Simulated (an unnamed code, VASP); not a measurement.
# Cross-check of LaBRh3 between VASP and the unnamed code, part 3 of 3

Aim: how closely do two programs agree when they are given the same cell, functional and k mesh? The cell is taken from a series of runs on this material, whose earlier steps may have relaxed, scaled, displaced or heated it; both programs get it as it stands.

VASP 6.6.1 and the unnamed code.

So far: The structure; the unnamed code: zone-centre phonons, PBEsol; VASP: zone-centre phonons, PBEsol.

### Step 3. VASP: zone-centre phonons, PBEsol (continued)

Level of this step: PBEsol; plane waves and PAW (La, B, Rh_pv) (VASP).

Numbers of over 12 decimals in the logs are rounded to 6 here.

From OUTCAR (step 3):

```text
ion  position               nearest neighbor table
   1  0.000  0.000  0.000-   3 2.99   4 2.99   5 2.99   3 2.99   4 2.99   3 2.99   5 2.99   3 2.99
                             4 2.99   5 2.99   4 2.99   5 2.99
   2  0.500  0.500  0.500-   3 2.11   4 2.11   5 2.11   5 2.11   4 2.11   3 2.11
   3  0.000  0.500  0.500-   2 2.11   2 2.11   4 2.99   5 2.99   1 2.99   5 2.99   1 2.99   4 2.99
                             1 2.99   1 2.99   4 2.99   5 2.99   5 2.99   4 2.99
   4  0.500  0.000  0.500-   2 2.11   2 2.11   3 2.99   5 2.99   1 2.99   5 2.99   1 2.99   3 2.99
                             5 2.99   5 2.99   1 2.99   3 2.99   1 2.99   3 2.99
   5  0.500  0.500  0.000-   2 2.11   2 2.11   3 2.99   4 2.99   1 2.99   3 2.99   4 2.99   1 2.99
                             4 2.99   4 2.99   1 2.99   3 2.99   3 2.99   1 2.99

  LATTYP: Found a simple cubic cell.
 ALAT       =     4.2232792706

 Subroutine GETGRP returns: Found 48 space group operations
 (whereof 48 operations were pure point group operations)

The static configuration has the point symmetry O_h .

 Found     35 irreducible k-points:

   k-points           NKPTS =     35   k-points in BZ     NKDIM =     35   number of bands    NBANDS=     36

   dimension x,y,z NGX =    32 NGY =   32 NGZ =   32
   dimension x,y,z NGXF=    64 NGYF=   64 NGZF=   64

   ENCUT  =  500.0 eV  36.75 Ry    6.06 a.u.   7.70  7.70  7.70*2*pi/ulx,y,z

   NELECT =      59.0000    total number of electrons

 k-points in reciprocal lattice and weights: Automatic mesh
   0.00000000  0.00000000  0.00000000       0.002
   0.12500000  0.00000000  0.00000000       0.012
   0.25000000  0.00000000  0.00000000       0.012
   0.37500000  0.00000000  0.00000000       0.012
   0.50000000  0.00000000  0.00000000       0.006
   0.12500000  0.12500000  0.00000000       0.023
   0.25000000  0.12500000  0.00000000       0.047
   0.37500000  0.12500000  0.00000000       0.047
   0.50000000  0.12500000  0.00000000       0.023
[...]
0.50000000  0.50000000  0.37500000       0.012
   0.50000000  0.50000000  0.50000000       0.002

 average (electrostatic) potential at core
       1 -91.8110       2 -22.1099       3 -71.2847       4 -71.2847       5 -71.2847

 Eigenvectors and eigenvalues of the dynamical matrix
 ----------------------------------------------------

   1 f  =   14.818009 THz    93.104294 2PiTHz  494.275562 cm-1    61.282332 meV
             X         Y         Z           dx          dy          dz
      0.000000  0.000000  0.000000     0.000046    0.011468    0.000000
      2.111640  2.111640  2.111640    -0.003758   -0.936575    0.000000
      0.000000  2.111640  2.111640     0.001396   -0.029021   -0.000000
      2.111640  0.000000  2.111640    -0.000116    0.347844   -0.000000
      2.111640  2.111640  0.000000    -0.000116   -0.029021   -0.000000

   2 f  =   14.818009 THz    93.104294 2PiTHz  494.275562 cm-1    61.282332 meV
             X         Y         Z           dx          dy          dz
      0.000000  0.000000  0.000000     0.011468   -0.000046   -0.000000
      2.111640  2.111640  2.111640    -0.936575    0.003758   -0.000000
      0.000000  2.111640  2.111640     0.347844    0.000116    0.000000
      2.111640  0.000000  2.111640    -0.029021   -0.001396   -0.000000
      2.111640  2.111640  0.000000    -0.029021    0.000116   -0.000000

   3 f  =   14.818009 THz    93.104294 2PiTHz  494.275562 cm-1    61.282332 meV
             X         Y         Z           dx          dy          dz
      0.000000  0.000000  0.000000    -0.000000   -0.000000   -0.011468
      2.111640  2.111640  2.111640     0.000000    0.000000    0.936583
      0.000000  2.111640  2.111640    -0.000000   -0.000000    0.029021
      2.111640  0.000000  2.111640    -0.000000   -0.000000    0.029021
      2.111640  2.111640  0.000000     0.000000    0.000000   -0.347847

   4 f  =    4.702851 THz    29.548883 2PiTHz  156.870220 cm-1    19.449420 meV
             X         Y         Z           dx          dy          dz
      0.000000  0.000000  0.000000     0.407395    0.136052   -0.605075
      2.111640  2.111640  2.111640     0.033254    0.011105   -0.049390
      0.000000  2.111640  2.111640     0.033033   -0.086207    0.383394
      2.111640  0.000000  2.111640    -0.258138    0.011032    0.383394
      2.111640  2.111640  0.000000    -0.258138   -0.086207   -0.049062

   5 f  =    4.702851 THz    29.548883 2PiTHz  156.870220 cm-1    19.449420 meV
             X         Y         Z           dx          dy          dz
      0.000000  0.000000  0.000000    -0.223370    0.707550    0.008700
      2.111640  2.111640  2.111640    -0.018233    0.057754    0.000710
      0.000000  2.111640  2.111640    -0.018112   -0.448325   -0.005512
      2.111640  0.000000  2.111640     0.141534    0.057371   -0.005512
      2.111640  2.111640  0.000000     0.141534   -0.448325    0.000705

   6 f  =    4.702851 THz    29.548883 2PiTHz  156.870220 cm-1    19.449420 meV
             X         Y         Z           dx          dy          dz
      0.000000  0.000000  0.000000    -0.578560   -0.177369   -0.429424
      2.111640  2.111640  2.111640    -0.047226   -0.014478   -0.035052
      0.000000  2.111640  2.111640    -0.046912    0.112386    0.272096
      2.111640  0.000000  2.111640     0.366593   -0.014382    0.272096
      2.111640  2.111640  0.000000     0.366593    0.112386   -0.034819

   7 f  =    4.179466 THz    26.260358 2PiTHz  139.411975 cm-1    17.284874 meV
             X         Y         Z           dx          dy          dz
      0.000000  0.000000  0.000000     0.000000    0.000000    0.000000
      2.111640  2.111640  2.111640     0.000000    0.000000   -0.000000
      0.000000  2.111640  2.111640     0.000000    0.695872    0.087977
      2.111640  0.000000  2.111640     0.089569   -0.000000   -0.087977
      2.111640  2.111640  0.000000    -0.089569   -0.695872   -0.000000

   8 f  =    4.179466 THz    26.260358 2PiTHz  139.411975 cm-1    17.284874 meV
             X         Y         Z           dx          dy          dz
      0.000000  0.000000  0.000000     0.000000   -0.000000   -0.000000
      2.111640  2.111640  2.111640     0.000000   -0.000000   -0.000000
      0.000000  2.111640  2.111640    -0.000000   -0.122053    0.592273
      2.111640  0.000000  2.111640     0.366492   -0.000000   -0.592273
      2.111640  2.111640  0.000000    -0.366492    0.122053    0.000000

   9 f  =    4.179466 THz    26.260358 2PiTHz  139.411975 cm-1    17.284874 meV
             X         Y         Z           dx          dy          dz
      0.000000  0.000000  0.000000    -0.000000    0.000000    0.000000
      2.111640  2.111640  2.111640    -0.000000    0.000000   -0.000000
      0.000000  2.111640  2.111640    -0.000000   -0.029425   -0.376129
      2.111640  0.000000  2.111640     0.598048    0.000000    0.376129
      2.111640  2.111640  0.000000    -0.598048    0.029425   -0.000000

  10 f  =    2.884533 THz    18.124054 2PiTHz   96.217659 cm-1    11.929464 meV
             X         Y         Z           dx          dy          dz
      0.000000  0.000000  0.000000     0.025386    0.078204    0.374285
      2.111640  2.111640  2.111640    -0.020487   -0.063113   -0.302057
      0.000000  2.111640  2.111640    -0.053447    0.047111    0.225474
      2.111640  0.000000  2.111640     0.015293   -0.164649    0.225474
      2.111640  2.111640  0.000000     0.015293    0.047111   -0.788010

  11 f  =    2.884533 THz    18.124054 2PiTHz   96.217659 cm-1    11.929464 meV
             X         Y         Z           dx          dy          dz
      0.000000  0.000000  0.000000     0.292151    0.238034   -0.069551
      2.111640  2.111640  2.111640    -0.235773   -0.192099    0.056129
      0.000000  2.111640  2.111640    -0.615087    0.143395   -0.041898
      2.111640  0.000000  2.111640     0.175996   -0.501150   -0.041898
      2.111640  2.111640  0.000000     0.175996    0.143395    0.146430

  12 f  =    2.884533 THz    18.124054 2PiTHz   96.217659 cm-1    11.929464 meV
             X         Y         Z           dx          dy          dz
      0.000000  0.000000  0.000000    -0.246684    0.289954   -0.043852
      2.111640  2.111640  2.111640     0.199080   -0.234000    0.035390
      0.000000  2.111640  2.111640     0.519362    0.174672   -0.026417
      2.111640  0.000000  2.111640    -0.148606   -0.610462   -0.026417
      2.111640  2.111640  0.000000    -0.148606    0.174672    0.092326

  13 f/i=    0.004634 THz     0.029114 2PiTHz    0.154564 cm-1     0.019163 meV
             X         Y         Z           dx          dy          dz
      0.000000  0.000000  0.000000    -0.051231    0.050840    0.545173
      2.111640  2.111640  2.111640    -0.014282    0.014173    0.151982
      0.000000  2.111640  2.111640    -0.044136    0.043834    0.470038
      2.111640  0.000000  2.111640    -0.044171    0.043800    0.470038
      2.111640  2.111640  0.000000    -0.044171    0.043834    0.469671

  14 f/i=    0.004634 THz     0.029114 2PiTHz    0.154564 cm-1     0.019163 meV
             X         Y         Z           dx          dy          dz
      0.000000  0.000000  0.000000     0.513557    0.194354    0.030136
      2.111640  2.111640  2.111640     0.143168    0.054181    0.008401
      0.000000  2.111640  2.111640     0.442434    0.167568    0.025982
      2.111640  0.000000  2.111640     0.442780    0.167438    0.025982
      2.111640  2.111640  0.000000     0.442780    0.167568    0.025962

  15 f/i=    0.004634 THz     0.029114 2PiTHz    0.154564 cm-1     0.019163 meV
             X         Y         Z           dx          dy          dz
      0.000000  0.000000  0.000000    -0.189886    0.511922   -0.065584
      2.111640  2.111640  2.111640    -0.052936    0.142712   -0.018283
      0.000000  2.111640  2.111640    -0.163589    0.441370   -0.056545
      2.111640  0.000000  2.111640    -0.163717    0.441026   -0.056545
      2.111640  2.111640  0.000000    -0.163717    0.441370   -0.056501

 ELASTIC MODULI CONTR FROM IONIC RELAXATION (kBar)
 Direction    XX          YY          ZZ          XY          YZ          ZX
 --------------------------------------------------------------------------------
 XX           0.0000      0.0000      0.0000      0.0000      0.0000      0.0000
 YY           0.0000      0.0000      0.0000      0.0000      0.0000      0.0000
 ZZ           0.0000      0.0000      0.0000      0.0000      0.0000      0.0000
 XY           0.0000      0.0000      0.0000      0.0000      0.0000      0.0000
 YZ           0.0000      0.0000      0.0000      0.0000      0.0000      0.0000
 ZX           0.0000      0.0000      0.0000      0.0000      0.0000      0.0000
 --------------------------------------------------------------------------------
```

### Step 4. Differences

Known differences besides the potentials themselves: the data sets hold 65 valence electrons in the unnamed code (on its PAW soft_1 files) and 59 in VASP; the cutoff is 420 eV in the unnamed code and 500 eV in VASP; the unnamed code makes its cores anew for this functional, VASP keeps those of its PBE data sets. Total energies have different zeros and are not compared.

Compared:

```csv
quantity,unnamed code,VASP,difference
optical mode 1 to 3 (cm⁻¹),96.5,96.2,+0.35 %
optical mode 4 to 6 (cm⁻¹),139.6,139.4,+0.11 %
optical mode 7 to 9 (cm⁻¹),156.4,156.9,-0.33 %
optical mode 10 to 12 (cm⁻¹),487.0,494.3,-1.46 %
```

Modes are paired by rising frequency, not by their patterns, so a pair may set unlike modes beside each other; they are those without the splitting of longitudinal modes.

### Step 5. What came out

```
r.m.s. difference of the optical zone-centre modes, each program's sorted by frequency (zone-centre phonons, PBEsol) : 3.6 cm⁻¹
difference in optical mode 10 to 12 (zone-centre phonons, PBEsol)                                                    : -1.5 %
```

What this shows: The r.m.s. difference of the optical zone-centre modes, each program's sorted by frequency is 3.6 cm⁻¹ (zone-centre phonons, PBEsol). The data sets hold unlike numbers of valence electrons (65 in the unnamed code and 59 in VASP), so part of the differences may come from the potentials. Among the rows given in per cent, the largest difference of the zone-centre phonons, PBEsol pair is in optical mode 10 to 12, -1.5 %. How closely two codes agree says nothing of how well the functional describes the real material.

Measured cost of the runs behind these results (DFPT phonons, PBEsol, LaBRh3, 5 atoms, k-mesh 8×8×8), on shared hosts:

| program | cutoff | hardware | wall time |
| --- | --- | --- | --- |
| VASP | 500 eV | 2 MPI ranks of Intel Xeon Platinum 8375C at 2.90GHz (Ice Lake) | not given |
| unnamed code | 420 eV | 4 threads of Arm Neoverse V2 | 68 s |

[Lines on the potential files, build, host, timing and source positions are cut from VASP's logs without a mark.]

[Logs are printed without paths, hosts, clocks, repeated set-up lines and the standing remarks that a program may print on its own settings, such as how far it seeks lower states.]

[Hosts, paths, dates, database ids (printed as entryN), source tags and the programs' standing remarks are cut or masked in the printed files.]

[VASP runs that did not converge can be left out without a line of their own.]
